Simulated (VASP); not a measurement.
# Li (Im-3m) in VASP: a series of runs, part 2 of 2

VASP 6.6.1.

### 4 Single point, PBE (volume scaled by 1.025)

INCAR reads:

```
SYSTEM = Li
ALGO = Normal
EDIFF = 1E-7
ENCUT = 520
GGA = PE
ISIF = 2
ISMEAR = -1
LASPH = .TRUE.
LCHARG = .FALSE.
LREAL = .FALSE.
LWAVE = .FALSE.
NBANDS = 8
NELM = 100
PREC = Accurate
SIGMA = 0.08
```

KPOINTS reads:

```
k-points
0
G
  15 15 15
  0 0 0
```

POSCAR reads:

```
Li
1.0
   -1.7644634658      1.7644634658      1.7644634658
    1.7644634658     -1.7644634658      1.7644634658
    1.7644634658      1.7644634658     -1.7644634658
Li
1
Direct
    0.0000000000      0.0000000000      0.0000000000
```

Started as:

```
cat potpaw_PBE.64/Li_sv/POTCAR > POTCAR
mpirun -np 1 vasp_std > vasp.out
```

Run time: 14 s. Hardware: 1 thread of Intel Xeon 6975P-C, shared host; peak memory 0.13 GiB.

The run converged. Its results:

```
Free energy            : -1.9040 eV
Band gap on the k mesh : none (metal or under the smearing width)
```

Levels at points of the mesh, in eV from the Fermi level:
```
           k point  band 1  band 2  band 3  band 4  band 5  band 6
(0.00, 0.00, 0.00)  -46.70   -3.48   13.76   13.76   13.76   18.37
```

Caveat: the cutoff is under 1.25 times the usual one of these potentials, so pressure, stress and relaxed cells hold a basis-set (Pulay) error.

### 5 Single point, PBE (volume scaled by 1.05)

INCAR reads:

```
ALGO     = Normal         # electronic algorithm
EDIFF    = 1E-7           # SCF threshold, eV
ENCUT    = 520            # plane-wave cutoff, eV
GGA      = PE             # functional
ISIF     = 2              # what is computed and relaxed
ISMEAR   = -1             # smearing method
LASPH    = T              # aspherical terms in the spheres
LCHARG   = F              # write CHGCAR
LREAL    = F              # projectors in reciprocal space
LWAVE    = F              # write WAVECAR
NBANDS   = 8              # bands
NELM     = 80             # most SCF steps
PREC     = Accurate       # precision mode
SIGMA    = 0.08           # smearing width, eV
```

KPOINTS reads:

```
k-points
0
Gamma
  15 15 15
```

POSCAR reads:

```
Li
1.0
   -1.7786936244      1.7786936244      1.7786936244
    1.7786936244     -1.7786936244      1.7786936244
    1.7786936244      1.7786936244     -1.7786936244
Li
1
Direct
    0.0000000000      0.0000000000      0.0000000000
```

Started as:

```
cat potpaw_PBE.64/Li_sv/POTCAR > POTCAR
mpirun -np 1 vasp_std > vasp.out
```

It used 9.7 s of CPU time on 1 thread of Intel Xeon 6975P-C, on a shared host, which was overloaded at the time.

The run converged. Its results:

| Item | Value |
| --- | --- |
| Free energy | -1.9004 eV |
| Band gap on the k mesh | none (metal or under the smearing width) |

Levels at points of the mesh, in eV from the Fermi level:
```tsv
k point	band 1	band 2	band 3	band 4
(0.00, 0.00, 0.00)	-46.74	-3.45	13.52	13.52
```

Caveat: the cutoff is under 1.25 times the usual one of these potentials, so pressure, stress and relaxed cells hold a basis-set (Pulay) error.

### 6 Single point, PBE (equal xx and yy strain of -3 %)

INCAR reads:

```
SYSTEM = Li
ALGO     = Normal         ! electronic algorithm
EDIFF    = 1E-7           ! SCF threshold, eV
ENCUT    = 520            ! plane-wave cutoff, eV
GGA      = PE             ! functional
ISIF     = 2              ! what is computed and relaxed
ISMEAR   = -1             ! smearing method
LASPH    = .TRUE.         ! aspherical terms in the spheres
LCHARG   = .TRUE.         ! write CHGCAR
LELF     = .TRUE.         ! ELF
LREAL    = .FALSE.        ! projectors in reciprocal space
LVHAR    = .TRUE.       
LWAVE    = .FALSE.        ! write WAVECAR
NBANDS   = 8              ! bands
NELM     = 100            ! most SCF steps
PREC     = Accurate       ! precision mode
SIGMA    = 0.08           ! smearing width, eV
```

KPOINTS reads:

```
k-points
0
G
  15 15 15
  0 0 0
```

POSCAR reads:

```
Li
1.0
   -1.6975000000      1.6975000000      1.7500000000
    1.6975000000     -1.6975000000      1.7500000000
    1.6975000000      1.6975000000     -1.7500000000
Li
1
Direct
    0.0000000000      0.0000000000      0.0000000000
```

Potentials or basis: VASP PAW PBE potentials, release 64 (Li_sv).

Started as:

```
cat potpaw_PBE.64/Li_sv/POTCAR > POTCAR
mpirun -np 1 vasp_std > vasp.out
```

OUTCAR:

```text
SYSTEM = Li
   EDIFF = 1E-7
   ENCUT = 520
   GGA = PE
   ISIF = 2
   ISMEAR = -1
   LASPH = .TRUE.
   LREAL = .FALSE.
   NELM = 100
   PREC = Accurate

 ion  position               nearest neighbor table
   1  0.000  0.000  0.000-

  LATTYP: Found a body centered tetragonal cell.
 ALAT       =     3.3950000000
 C/A-ratio  =     1.0309278351

  Lattice vectors:

 A1 = (  -1.6975000000,   1.6975000000,   1.7500000000)
 A2 = (   1.6975000000,  -1.6975000000,   1.7500000000)
 A3 = (   1.6975000000,   1.6975000000,  -1.7500000000)

Analysis of symmetry for initial positions (statically):
=====================================================================
 Subroutine PRICEL returns:
 Original cell was already a primitive cell.

 Routine SETGRP: Setting up the symmetry group for a
 body centered tetragonal supercell.

 Subroutine GETGRP returns: Found 16 space group operations
 (whereof 16 operations were pure point group operations)
 out of a pool of 16 trial point group operations.

The static configuration has the point symmetry D_4h.

Analysis of symmetry for dynamics (positions and initial velocities):
=====================================================================
 Subroutine PRICEL returns:
 Original cell was already a primitive cell.

 Routine SETGRP: Setting up the symmetry group for a
 body centered tetragonal supercell.

 Subroutine GETGRP returns: Found 16 space group operations
 (whereof 16 operations were pure point group operations)
 out of a pool of 16 trial point group operations.

The dynamic configuration has the point symmetry D_4h.

 Subroutine INISYM returns: Found 16 space group operations
 (whereof 16 operations are pure point group operations),
 and found     1 'primitive' translations

----------------------------------------------------------------------------------------

                                     Primitive cell

[... 104 lines left out ...]
   EFERMI_NEDOS =   21; number of points for ismear=-14 and -15
   IALGO  =     38    algorithm
   IMIX   =      4    mixing-type and parameters
     AMIX     =   0.40;   BMIX     =  1.00
     AMIX_MAG =   1.60;   BMIX_MAG =  1.00
  volume/ion in A,a.u.               =      20.17       136.12
  Fermi-wavevector in a.u.,A,eV,Ry     =   0.867380  1.639110 10.236316  0.752348
  Thomas-Fermi vector in A             =   1.985906
   LORBIT       =      0    0 simple, 1 ext, 2 COOP (PROOUT), +10 PAW based schemes
   GGA     = PE    functional components
   LHFCALC =     F    Hartree Fock is set to
   AEXX    =    0.0000 exact exchange contribution
   IVDW    =     0    specifies the selected vdW correction
   LEPSILON=     F    determine dielectric tensor
   LRPA    =     F    only Hartree local field effects (RPA)
 non-spin polarized calculation
  energy-cutoff  :      520.00
  volume of cell :       20.17
 maximum number of plane-waves:       559
 NGX is ok and might be reduce to    24
   NGX = 11   NGY = 11   NGZ = 11

 number of electron       3.0000001 magnetization

 Free energy of the ion-electron system (eV)
  ---------------------------------------------------
  ext. energy  EPLUGINS =         0.00000000
  ---------------------------------------------------
  free energy    TOTEN  =        -1.90909784 eV

  energy without entropy =       -1.89841416  energy(sigma->0) =       -1.90375600

 E-fermi :   0.6701     XC(G=0):  -7.0561

 val. band max:        0.6398652139   @ k =  -0.3333   0.4667   0.0667
 cond. band min:       0.6764969698   @ k =   0.2000   0.2000   0.1333
 fundamental gap:      0.0366317559
 Fermi energy:         0.6701016264

 k-point     1 :       0.0000    0.0000    0.0000
  band No.  band energies     occupation
      1     -45.8822      2.00000
      2      -2.9275      2.00000
      3      15.1929      0.00000
      4      15.3352      0.00000
      5      15.3353      0.00000
      6      19.8443      0.00000
      7      19.8443      0.00000
      8      20.5758      0.00000
[... 243 lines left out ...]
 k-point    24 :       0.2000    0.1333    0.0000
  band No.  band energies     occupation
      1     -45.8700      2.00000
      2      -1.3547      2.00000
      3       8.8144      0.00000
      4      10.5707      0.00000
      5      12.8314      0.00000
      6      17.5225      0.00000
      7      18.0235      0.00000
      8      21.0745      0.00000

 [... further k-points ...]
[... 5 lines left out ...]
  --------------------------------------------------------------------------------------
  -------------------------------------------------------------------------------------
  Total       -0.0044857     -0.0044857      0.0052315      0.0000000      0.0000000      0.0000000
  in kB       -0.3563080     -0.3563080      0.4155433      0.0000000      0.0000000      0.0000000
  external PRESSURE =      -0.0990243 kB  Pullay stress =       0.0000000 kB

 VOLUME and BASIS-vectors are now :
 -----------------------------------------------------------------------------
  energy-cutoff  :      520.00
  volume of cell :       20.17
      direct lattice vectors                 reciprocal lattice vectors
    -1.697500000  1.697500000  1.750000000     0.000000000  0.294550810  0.285714286
     1.697500000 -1.697500000  1.750000000     0.294550810  0.000000000  0.285714286
     1.697500000  1.697500000 -1.750000000     0.294550810  0.294550810  0.000000000

 POSITION                                       TOTAL-FORCE (eV/Angst)
 -----------------------------------------------------------------------------------
      0.00000      0.00000      0.00000         0.000000      0.000000     -0.000000
 -----------------------------------------------------------------------------------
    total drift:                               -0.000000      0.000000     -0.000000

  FREE ENERGIE OF THE ION-ELECTRON SYSTEM (eV)
  ---------------------------------------------------
  free  energy   TOTEN  =        -1.9090978391 eV

  energy  without entropy=       -1.8984141635  energy(sigma->0) =       -1.90375600
```

stdout:

```text
POSCAR found type information on POSCAR Li
 POSCAR found :  1 types and       1 ions
 scaLAPACK will be used
 LDA part: xc-table for (Slater+PW92), standard interpolation
 POSCAR, INCAR and KPOINTS ok, starting setup
 FFT: planning ... GRIDC
 FFT: planning ... GRID_SOFT
 FFT: planning ... GRID
 WAVECAR not read
 entering main loop
```

It took 11 s on 1 thread of Intel Xeon 6975P-C (Granite Rapids), shared host; peak memory 0.15 GiB.

Results:

* Free energy: -1.9091 eV
* Band gap on the k mesh: none (metal or under the smearing width)

Caveat: the cutoff is under 1.25 times the usual one of these potentials, so pressure, stress and relaxed cells hold a basis-set (Pulay) error.

### 7 Summary

| cell | gap on the mesh (eV) |
| --- | --- |
| volume scaled by 1.04 | none |
| volume scaled by 1.02 | none |
| volume scaled by 1.025 | none |
| volume scaled by 1.05 | none |
| equal xx and yy strain of -3 % | none |

Alike in all rows: task single point; level PBE; potentials or basis VASP PAW PBE potentials, release 64 (Li_sv); no spin polarisation; k mesh 15 × 15 × 15; cutoff (eV) 520; smearing fermi-dirac 0.08 eV.

Caveats: the cutoff is under 1.25 times the usual one of these potentials, so pressure, stress and relaxed cells hold a basis-set (Pulay) error.

Absolute energies hang on the potentials; compare differences alone.
